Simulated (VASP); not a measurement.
# EuCd2P2 in VASP: single point with PBEsol

Aim: the single point of EuCd2P2 with PBEsol.

All numbers are computed with VASP 6.6.1; they aren't measurements. Logs are shortened: lines on timing, memory, paths and dates and some standing lists are left out, and cuts for length are marked.

**1. The cell of the first run**

The typed cell holds 5 atoms: a = 4.340 Å, b = 4.340 Å, c = 7.133 Å, α = 90.00°, β = 90.00°, γ = 120.00°.

**2. Single point, PBEsol, collinear spin, ferromagnetic start**

INCAR reads:

```
SYSTEM = EuCd2P2
  PREC = Accurate
  ENCUT = 600
  EDIFF = 1E-6
  ISMEAR = -1
  SIGMA = 0.05
  LREAL = .FALSE.
  LASPH = .TRUE.
  NELM = 200
  ALGO = Normal
  ISIF = 2
  LWAVE = .FALSE.
  LCHARG = .TRUE.
  ISPIN = 2
  MAGMOM = 7 0 0 0 0
  LORBIT = 11
  LMAXMIX = 6
  GGA = PS
  LELF = .TRUE.
  LVHAR = .TRUE.
  NBANDS = 38
  GGA_COMPAT = .FALSE.
```

KPOINTS reads:

```
regular mesh
0
G
  6 6 3
  0 0 0
```

POSCAR reads:

```
EuCd2P2
1.0
    4.3397286769     -0.0000002887      0.0000000000
   -2.1698640885      3.7583154241      0.0000000000
    0.0000000000      0.0000000000      7.1326170000
Eu Cd P
1 2 2
Direct
    0.0020750975      0.0025376377      0.0006219590
    0.6687610203      0.3358212325      0.3621307252
    0.3353869826      0.6690772522      0.6391240553
    0.6686948697      0.3357800378      0.7552133428
    0.3354030706      0.6691913208      0.2461544405
```

Potentials or basis: VASP PAW PBE potentials, release 64 (Eu, Cd, P).

On the command line:

```bash
$ cat potpaw_PBE.64/Eu/POTCAR potpaw_PBE.64/Cd/POTCAR potpaw_PBE.64/P/POTCAR > POTCAR
$ mpirun -np 1 vasp_std > vasp.out
```

OUTCAR:

```text
SYSTEM = EuCd2P2
   PREC = Accurate
   ENCUT = 600
   EDIFF = 1E-6
   ISMEAR = -1
   LREAL = .FALSE.
   LASPH = .TRUE.
   NELM = 200
   ISIF = 2
   ISPIN = 2
   LORBIT = 11
   GGA = PS

 ion  position               nearest neighbor table
   1  0.002  0.003  0.001-   4 3.06   4 3.06   4 3.06   5 3.06   5 3.06   5 3.06   3 3.59   2 3.60
                             3 3.60   2 3.60   2 3.60   3 3.60
   2  0.669  0.336  0.362-   5 2.64   5 2.64   5 2.64   4 2.80   3 3.19   3 3.19   3 3.19   1 3.60
                             1 3.60   1 3.60
   3  0.335  0.669  0.639-   4 2.64   4 2.64   4 2.64   5 2.80   2 3.19   2 3.19   2 3.19   1 3.59
                             1 3.60   1 3.60
   4  0.669  0.336  0.755-   3 2.64   3 2.64   3 2.64   2 2.80   1 3.06   1 3.06   1 3.06
   5  0.335  0.669  0.246-   2 2.64   2 2.64   2 2.64   3 2.80   1 3.06   1 3.06   1 3.06

  LATTYP: Found a hexagonal cell.
 ALAT       =     4.3397286769
 C/A-ratio  =     1.6435628886

  Lattice vectors:

 A1 = (   4.3397286769,  -0.0000002887,   0.0000000000)
 A2 = (  -2.1698640885,   3.7583154241,   0.0000000000)
 A3 = (   0.0000000000,   0.0000000000,   7.1326170000)

Analysis of symmetry for initial positions (statically):
=====================================================================
 Subroutine PRICEL returns:
 Original cell was already a primitive cell.

 Routine SETGRP: Setting up the symmetry group for a
 hexagonal supercell.

 Subroutine GETGRP returns: Found  1 space group operations
 (whereof  1 operations were pure point group operations)
 out of a pool of 24 trial point group operations.

The static configuration has the point symmetry C_1 .

Analysis of symmetry for dynamics (positions and initial velocities):
=====================================================================
 Subroutine PRICEL returns:
 Original cell was already a primitive cell.

 Routine SETGRP: Setting up the symmetry group for a
 hexagonal supercell.

 Subroutine GETGRP returns: Found  1 space group operations
 (whereof  1 operations were pure point group operations)
 out of a pool of 24 trial point group operations.

The dynamic configuration has the point symmetry C_1 .

Analysis of structural, dynamic, and magnetic symmetry:
=====================================================================
 Subroutine PRICEL returns:
[... 144 lines left out ...]
   LEPSILON=     F    determine dielectric tensor
   LRPA    =     F    only Hartree local field effects (RPA)
 spin polarized calculation
  energy-cutoff  :      600.00
  volume of cell :      116.33
 maximum number of plane-waves:      3900
 NGX is ok and might be reduce to    36
   NGX = 17   NGY = 17   NGZ = 29

 number of electron      50.9999999 magnetization       6.9636740

 Free energy of the ion-electron system (eV)
  ---------------------------------------------------
  ext. energy  EPLUGINS =         0.00000000
  ---------------------------------------------------
  free energy    TOTEN  =       -28.73499563 eV

  energy without entropy =      -28.72120902  energy(sigma->0) =      -28.72810232

 E-fermi :   4.1438     XC(G=0): -10.2865

 val. band max:        4.1407044131   @ k =   0.0000   0.0000   0.3333
 cond. band min:       4.1882733066   @ k =   0.0000   0.0000   0.0000
 fundamental gap:      0.0475688935
 Fermi energy:         4.1438220459

 spin component 1

 k-point     1 :       0.0000    0.0000    0.0000
  band No.  band energies     occupation
      1     -37.3487      1.00000
      2     -16.2387      1.00000
      3     -16.0923      1.00000
      4     -16.0923      1.00000
      5      -7.6729      1.00000
      6      -7.0274      1.00000
[... 949 lines left out ...]
     36       7.5507      0.00000
     37       8.0866      0.00000

 [... further k-points ...]

 spin component 2

 k-point     1 :       0.0000    0.0000    0.0000
  band No.  band energies     occupation
      1     -34.2955      1.00000
      2     -14.0584      1.00000
      3     -13.8571      1.00000
      4     -13.8571      1.00000
      5      -7.6462      1.00000
      6      -6.9866      1.00000
[... 949 lines left out ...]
     36       8.7046      0.00000
     37       8.9151      0.00000

 [... further k-points ...]

 [bands above 37 left out]

------------------------ aborting loop because EDIFF is reached ----------------------------------------

  FORCE on cell =-STRESS in cart. coord.  units (eV):
  Direction    XX          YY          ZZ          XY          YZ          ZX
  --------------------------------------------------------------------------------------
  -------------------------------------------------------------------------------------
  Total       -1.8908813     -1.8914299     -2.4698766     -0.0000912     -0.0005202     -0.0000263
  in kB      -26.0417494    -26.0493051    -34.0158362     -0.0012561     -0.0071643     -0.0003628
  external PRESSURE =     -28.7022969 kB  Pullay stress =       0.0000000 kB

 VOLUME and BASIS-vectors are now :
 -----------------------------------------------------------------------------
  energy-cutoff  :      600.00
  volume of cell :      116.33
      direct lattice vectors                 reciprocal lattice vectors
     4.339728677 -0.000000289  0.000000000     0.230429161  0.133038318  0.000000000
    -2.169864088  3.758315424  0.000000000     0.000000018  0.266076666  0.000000000
     0.000000000  0.000000000  7.132617000     0.000000000  0.000000000  0.140200995

 POSITION                                       TOTAL-FORCE (eV/Angst)
 -----------------------------------------------------------------------------------
      0.00350      0.00954      0.00444         0.000160     -0.000376      0.000538
      2.17355      1.26212      2.58294        -0.000710      0.000352     -0.003903
      0.00368      2.51460      4.55863        -0.000727      0.000664      0.005069
      2.17336      1.26197      5.38665         0.000648     -0.000058      0.042975
      0.00350      2.51503      1.75573         0.000629     -0.000582     -0.044679
 -----------------------------------------------------------------------------------
    total drift:                                0.000110      0.000295      0.000043

  FREE ENERGIE OF THE ION-ELECTRON SYSTEM (eV)
  ---------------------------------------------------
  free  energy   TOTEN  =       -28.7349956262 eV

  energy  without entropy=      -28.7212090198  energy(sigma->0) =      -28.72810232

 total charge

# of ion       s       p       d       f       tot
--------------------------------------------------
    1        2.027   5.716   0.327   6.649  14.719
    2        0.469   0.346   9.516   0.000  10.330
    3        0.469   0.346   9.516   0.000  10.330
    4        1.031   1.445   0.000   0.000   2.476
    5        1.031   1.445   0.000   0.000   2.476
--------------------------------------------------
tot          5.027   9.297  19.359   6.649  40.332

 magnetization (x)

# of ion       s       p       d       f       tot
--------------------------------------------------
    1       -0.010  -0.099   0.075   6.615   6.581
    2        0.003   0.001   0.001   0.000   0.005
    3        0.003   0.001   0.001   0.000   0.005
    4       -0.003  -0.020   0.000   0.000  -0.023
    5       -0.003  -0.020   0.000   0.000  -0.023
--------------------------------------------------
tot         -0.011  -0.137   0.077   6.615   6.545
```

It took 16 min on 1 thread of Intel Xeon Platinum 8375C at 2.90GHz (Ice Lake), shared host; peak memory 0.67 GiB.

What came out:

```yaml
Free_energy: -28.7350 eV
Pressure: -2.9 GPa
Largest_force: 0.045 eV/Å
Band_gap_on_the_k_mesh: zero (filled and empty bands overlap)
Net_moment: 6.96 μB per cell
Site_moments: Eu +6.58; Cd +0.01; P -0.02 μB
Valence_electrons_inside_the_program's_atomic_spheres: Eu 14.72; Cd 10.33; P 2.48
```

Forces in eV/Å, atoms in the order of the input:
```
Eu   0.000  0.000  0.001
Cd  -0.001  0.000 -0.004
Cd  -0.001  0.001  0.005
P    0.001  0.000  0.043
P    0.001 -0.001 -0.045
```

Levels at points of the mesh, in eV from the Fermi level:
Spin up:
```
           k point  band 25  band 26  band 27  band 28  band 29  band 30  band 31  band 32  band 33  band 34
(0.00, 0.00, 0.00)    -0.33    -0.27    -0.27     0.04     0.09     0.09     0.30     1.04     1.38     1.38
(0.50, 0.00, 0.00)    -0.33    -0.33    -0.32    -0.27    -0.22    -0.03     1.86     1.86     3.63     3.65
(0.00, 0.50, 0.00)    -0.33    -0.33    -0.32    -0.27    -0.22    -0.03     1.86     1.86     3.63     3.65
(0.50, 0.50, 0.00)    -0.33    -0.33    -0.32    -0.27    -0.22    -0.03     1.86     1.86     3.63     3.65
```
Spin down:
```
           k point  band 20  band 21  band 22  band 23  band 24  band 25
(0.00, 0.00, 0.00)    -1.13    -0.96    -0.96    -0.10     0.17     1.56
(0.50, 0.00, 0.00)    -2.96    -2.87    -2.32     0.27     1.91     2.12
(0.00, 0.50, 0.00)    -2.96    -2.87    -2.32     0.27     1.91     2.12
(0.50, 0.50, 0.00)    -2.96    -2.87    -2.32     0.27     1.91     2.12
```

Caveat: the PAW data sets were made with another functional, which shifts forces and pressure a little; spin-orbit coupling is left out, which moves the levels of the heavy elements; a cell with one magnetic atom can't hold antiferromagnetic order, which such compounds often take; semilocal functionals describe open f shells poorly, which spoils levels, moments and volumes. The state reached can hang on the start; a lower one may exist.

The gap in the log of VASP goes by the Fermi energy; the results here count the filled bands.